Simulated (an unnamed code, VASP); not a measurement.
**Cross-check of FeP between VASP and the unnamed code**

One calculation is typed for both programs; each brings its own data sets and cutoff. How far apart do they land? The cell is taken from a series of VASP runs on this material, whose earlier steps may have relaxed, scaled or displaced it; both programs get it as it stands. Other levels of theory on this material are compared in a session of their own.

Program: the unnamed code. Level of theory: plane waves, with VASP 6.6.1 beside it; single point at PBE. Results are calculated unless marked as measured.

### 1. Set-up

Symmetry: Pnma, No. 62, orthorhombic system. The conventional cell has a = 5.187 Å, b = 3.093 Å, c = 5.793 Å, α = 90.00°, β = 90.00°, γ = 90.00°. Fe has 6 P at 2.26 to 2.35 Å nearest. P has 6 Fe at 2.26 to 2.35 Å nearest. Farther neighbours are not listed.

Structure file:

```cif
data_structure
_symmetry_space_group_name_H-M 'P 1'
_symmetry_Int_Tables_number 1
_cell_length_a 5.1870
_cell_length_b 3.0930
_cell_length_c 5.7930
_cell_angle_alpha 90.000
_cell_angle_beta 90.000
_cell_angle_gamma 90.000
_cell_volume 92.94
loop_
_atom_site_label
_atom_site_type_symbol
_atom_site_fract_x
_atom_site_fract_y
_atom_site_fract_z
_atom_site_occupancy
Fe1 Fe 0.49500 0.75000 0.30000 1
Fe2 Fe 0.50500 0.25000 0.70000 1
Fe3 Fe 0.00500 0.25000 0.80000 1
Fe4 Fe 0.99500 0.75000 0.20000 1
P5 P 0.31000 0.75000 0.93000 1
P6 P 0.69000 0.25000 0.07000 1
P7 P 0.19000 0.25000 0.43000 1
P8 P 0.81000 0.75000 0.57000 1
```

### 2. VASP: single point, PBE

A single point gives forces, pressure and levels at one fixed geometry, so differences don't come from the geometry; what else differs is listed under the comparison.

Lines of VASP's logs that name or quote its potential files are left out.

File INCAR:

```
SYSTEM = FeP
PREC = Accurate
ENCUT = 400
EDIFF = 1E-06
NELM = 150
ISMEAR = 1
SIGMA = 0.15
LREAL = .FALSE.
ALGO = Normal
GGA = PE
NBANDS = 38
ISPIN = 2
MAGMOM = 3 -3 3 -3 0 0 0 0
LMAXMIX = 4
LORBIT = 11
LWAVE = .FALSE.
LCHARG = .FALSE.
KPAR = 4
```

File POSCAR:

```
FeP
1.0
    5.1870000000      0.0000000000      0.0000000000
    0.0000000000      3.0930000000      0.0000000000
    0.0000000000      0.0000000000      5.7930000000
Fe P
4 4
Direct
    0.4950000000      0.7500000000      0.3000000000
    0.5050000000      0.2500000000      0.7000000000
    0.0050000000      0.2500000000      0.8000000000
    0.9950000000      0.7500000000      0.2000000000
    0.3100000000      0.7500000000      0.9300000000
    0.6900000000      0.2500000000      0.0700000000
    0.1900000000      0.2500000000      0.4300000000
    0.8100000000      0.7500000000      0.5700000000
```

File KPOINTS:

```
Automatic mesh
0
Gamma
6 10 6
0 0 0
```

The projector-augmented-wave data sets are Fe and P (PBE family, release 64).

On the command line:

```sh
mpirun -np 4 vasp_std
```

Numbers of over 12 decimals in the logs are rounded to 6 here.

The log of the run:

```text
[banner, memory and clock lines left out]
running    4 mpi-ranks, on    1 nodes
 distrk:  each k-point on    1 cores,    4 groups
 distr:  one band on    1 cores,    1 groups

 POSCAR found type information on POSCAR FeP
 POSCAR found :  2 types and       8 ions
 LDA part: xc-table for (Slater+PW92), standard interpolation
 POSCAR, INCAR and KPOINTS ok, starting setup
 FFT: planning ... GRIDC
 FFT: planning ... GRID_SOFT
 FFT: planning ... GRID
 WAVECAR not read
 entering main loop
       N       E                     dE             d eps       ncg     rms          rms(c)
DAV:   1     0.371624852597E+03    0.37162E+03   -0.18144E+04 14592   0.125E+03
DAV:   2    -0.275529326465E+02   -0.39918E+03   -0.37939E+03 14592   0.334E+02
DAV:   3    -0.631975227164E+02   -0.35645E+02   -0.33603E+02 17358   0.113E+02
DAV:   4    -0.651869394703E+02   -0.19894E+01   -0.19667E+01 19958   0.265E+01
DAV:   5    -0.652493198908E+02   -0.62380E-01   -0.62344E-01 20392   0.452E+00    0.344E+01
DAV:   6    -0.711539136812E+02   -0.59046E+01   -0.10903E+02 21464   0.129E+02    0.332E+01
DAV:   7    -0.591060926519E+02    0.12048E+02   -0.48411E+01 17450   0.104E+02    0.101E+01
DAV:   8    -0.595977768135E+02   -0.49168E+00   -0.70643E+00 18348   0.125E+01    0.475E+00
DAV:   9    -0.594207799140E+02    0.17700E+00   -0.60996E-01 21920   0.880E+00    0.173E+00
DAV:  10    -0.594210805876E+02   -0.30067E-03   -0.51460E-02 16984   0.154E+00    0.831E-01
DAV:  11    -0.594173614258E+02    0.37192E-02   -0.52619E-03 23060   0.612E-01    0.203E-01
DAV:  12    -0.594174098771E+02   -0.48451E-04   -0.71965E-04 19860   0.224E-01    0.111E-01
DAV:  13    -0.594174171065E+02   -0.72294E-05   -0.52337E-05 20796   0.860E-02    0.686E-02
DAV:  14    -0.594174132552E+02    0.38513E-05   -0.32785E-05 22844   0.564E-02    0.302E-02
DAV:  15    -0.594174153009E+02   -0.20456E-05   -0.13295E-05 21778   0.343E-02    0.143E-02
DAV:  16    -0.594174158754E+02   -0.57457E-06   -0.20161E-06 10518   0.156E-02
   1 F= -.59417416E+02 E0= -.59420366E+02  d E =0.885129E-02  mag=    -0.0000
```

Hardware: 4 MPI ranks of AMD EPYC 7R43 (Zen 3), shared host.

From OUTCAR (step 2):

```text
ion  position               nearest neighbor table
   1  0.495  0.750  0.300-   8 2.26   6 2.28   6 2.28   7 2.34   7 2.34   5 2.35   4 2.66   4 2.66
                             2 2.79   2 2.79
   2  0.505  0.250  0.700-   7 2.26   5 2.28   5 2.28   8 2.34   8 2.34   6 2.35   3 2.66   3 2.66
                             1 2.79   1 2.79
   3  0.005  0.250  0.800-   6 2.26   8 2.28   8 2.28   5 2.34   5 2.34   7 2.35   2 2.66   2 2.66
                             4 2.79   4 2.79
   4  0.995  0.750  0.200-   5 2.26   7 2.28   7 2.28   6 2.34   6 2.34   8 2.35   1 2.66   1 2.66
                             3 2.79   3 2.79
   5  0.310  0.750  0.930-   4 2.26   2 2.28   2 2.28   3 2.34   3 2.34   1 2.35   6 2.63   6 2.63

  LATTYP: Found a simple orthorhombic cell.
 ALAT       =     3.0930000000
 B/A-ratio  =     1.6770126091
 C/A-ratio  =     1.8729388943

 Subroutine GETGRP returns: Found  8 space group operations
 (whereof  2 operations were pure point group operations)

The static configuration has the point symmetry S_2 .
 The point group associated with its full space group is D_2h.

 Found     96 irreducible k-points:

   k-points           NKPTS =     96   k-points in BZ     NKDIM =     96   number of bands    NBANDS=     38

   dimension x,y,z NGX =    36 NGY =   20 NGZ =   40
   dimension x,y,z NGXF=    72 NGYF=   40 NGZF=   80

   ENCUT  =  400.0 eV  29.40 Ry    5.42 a.u.   8.46  5.04  9.45*2*pi/ulx,y,z

   NELECT =      52.0000    total number of electrons

 k-points in reciprocal lattice and weights: Automatic mesh
   0.00000000  0.00000000  0.00000000       0.003
   0.16666667  0.00000000  0.00000000       0.006
   0.33333333  0.00000000  0.00000000       0.006
   0.50000000  0.00000000  0.00000000       0.003
   0.00000000  0.10000000  0.00000000       0.006
   0.16666667  0.10000000  0.00000000       0.011
   0.33333333  0.10000000  0.00000000       0.011
   0.50000000  0.10000000  0.00000000       0.006
   0.00000000  0.20000000  0.00000000       0.006
[...]
0.33333333  0.50000000  0.50000000       0.006
   0.50000000  0.50000000  0.50000000       0.003

 average (electrostatic) potential at core
       1 -40.1606       2 -40.1606       3 -40.1606       4 -40.1606       5 -80.1939
       6 -80.1939       7 -80.1939       8 -80.1939

 E-fermi :   9.0917

 spin component 1
 k-point     1 :       0.0000    0.0000    0.0000
  band No.  band energies     occupation
    ...
     23       8.1947      1.00000
     24       8.5279      1.00000
     25       8.5591      1.00000
     26       8.9370      1.02810
     27       8.9735      0.98691
     28       9.6614     -0.00000
     29      10.7657     -0.00000
     30      10.8334     -0.00000
     31      12.0377     -0.00000
     32      12.1567      0.00000
    ...

 k-point     2 :       0.1667    0.0000    0.0000
  band No.  band energies     occupation
    ...
     22       8.2634      1.00000
     23       8.3663      1.00000
     24       8.6051      1.00002
     25       8.7329      1.00185
     26       8.9774      0.97975
     27       9.1144      0.37377
     28       9.6829     -0.00000
     29      10.9213     -0.00000
     30      11.0124     -0.00000
     31      11.6024     -0.00000
    ...

 k-point     3 :       0.3333    0.0000    0.0000
  band No.  band energies     occupation
    ...
     22       8.2190      1.00000
     23       8.4901      1.00000
     24       8.6482      1.00012
     25       8.7708      1.00496
     26       8.9095      1.03544
     27       9.7622     -0.00000
     28       9.9081     -0.00000
     29      10.6699     -0.00000
     30      11.2444     -0.00000
     31      11.7598     -0.00000
    ...

 k-point     4 :       0.5000    0.0000    0.0000
  band No.  band energies     occupation
    ...
     22       8.1037      1.00000
     23       8.6705      1.00026
     24       8.6802      1.00036
     25       8.7503      1.00297
     26       8.7688      1.00473
     27       9.9001     -0.00000
     28      10.1699     -0.00000
     29      10.8487     -0.00000
     30      10.9027     -0.00000
     31      11.6078     -0.00000
    ...

 k-point     5 :       0.0000    0.1000    0.0000
  band No.  band energies     occupation
    ...
     23       8.4914      1.00000
     24       8.5672      1.00000
     25       8.6588      1.00017
     26       8.8595      1.02545
     27       8.9770      0.98053
     28       9.7087     -0.00000
     29      10.7292     -0.00000
     30      10.9707     -0.00000
     31      11.4869     -0.00000
     32      11.7028     -0.00000
    ...

 k-point     6 :       0.1667    0.1000    0.0000
  band No.  band energies     occupation
    ...
     23       8.4142      1.00000
     24       8.6473      1.00011
     25       8.7687      1.00472
     26       8.9668      0.99800
     27       9.0483      0.73375
     28       9.7354     -0.00000
     29      10.9474     -0.00000
     30      11.0921     -0.00000
     31      11.4402     -0.00000
     32      11.6505     -0.00000
    ...

  Total       -2.8510052     -2.9084035     -3.1647532      0.0000000      0.0000000      0.0000000
  in kB      -49.1483439    -50.1378308    -54.5570312      0.0000000      0.0000000      0.0000000
  external PRESSURE =     -51.2810686 kB  Pullay stress =       0.0000000 kB

  energy-cutoff  :      400.00
  volume of cell :       92.94
      direct lattice vectors                 reciprocal lattice vectors
     5.187000000  0.000000000  0.000000000     0.192789666  0.000000000  0.000000000
     0.000000000  3.093000000  0.000000000     0.000000000  0.323310702  0.000000000
     0.000000000  0.000000000  5.793000000     0.000000000  0.000000000  0.172622130

 POSITION                                       TOTAL-FORCE (eV/Angst)
 -----------------------------------------------------------------------------------
      2.56756      2.31975      1.73790         0.170207     -0.000000     -0.192345
      2.61944      0.77325      4.05510        -0.170207     -0.000000      0.192345
      0.02594      0.77325      4.63440        -0.170207      0.000000     -0.192345
      5.16106      2.31975      1.15860         0.170207     -0.000000      0.192345
      1.60797      2.31975      5.38749        -0.110359      0.000000      0.168438
      3.57903      0.77325      0.40551         0.110359     -0.000000     -0.168438
      0.98553      0.77325      2.49099         0.110359      0.000000      0.168438
      4.20147      2.31975      3.30201        -0.110359     -0.000000     -0.168438
 -----------------------------------------------------------------------------------
    total drift:                                0.000000     -0.000000     -0.000000

  FREE ENERGIE OF THE ION-ELECTRON SYSTEM (eV)
  ---------------------------------------------------
  free  energy   TOTEN  =       -59.4174158754 eV

  energy  without entropy=      -59.4262671688  energy(sigma->0) =      -59.42036631

 total charge
# of ion       s       p       d       tot
------------------------------------------
    1        0.426   0.630   6.549   7.605
    2        0.426   0.630   6.549   7.605
    3        0.426   0.630   6.549   7.605
    4        0.426   0.630   6.549   7.605
    5        1.017   1.423   0.000   2.440
    6        1.017   1.423   0.000   2.440
    7        1.017   1.423   0.000   2.440
    8        1.017   1.423   0.000   2.440
--------------------------------------------------
tot          5.773   8.212  26.195  40.180

 magnetization (x)
# of ion       s       p       d       tot
------------------------------------------
    1        0.009   0.009   0.731   0.749
    2       -0.009  -0.009  -0.731  -0.749
    3        0.009   0.009   0.731   0.749
    4       -0.009  -0.009  -0.731  -0.749
    5        0.002  -0.001   0.000   0.001
    6       -0.002   0.001   0.000  -0.001
    7        0.002  -0.001   0.000   0.001
    8       -0.002   0.001   0.000  -0.001
--------------------------------------------------
tot          0.000   0.000   0.000   0.000

[... 1 further part left out ...]
```

The run ends at a pressure of -5.13 GPa, with forces up to 0.26 eV/Å.

[end of part 1 of 2]

[Lines on the potential files, build, host, timing and source positions are cut from VASP's logs without a mark.]

[Logs are printed without paths, hosts, clocks, repeated set-up lines and the standing remarks that a program may print on its own settings, such as how far it seeks lower states.]

[Hosts, paths, dates, database ids (printed as entryN), source tags and the programs' standing remarks are cut or masked in the printed files.]
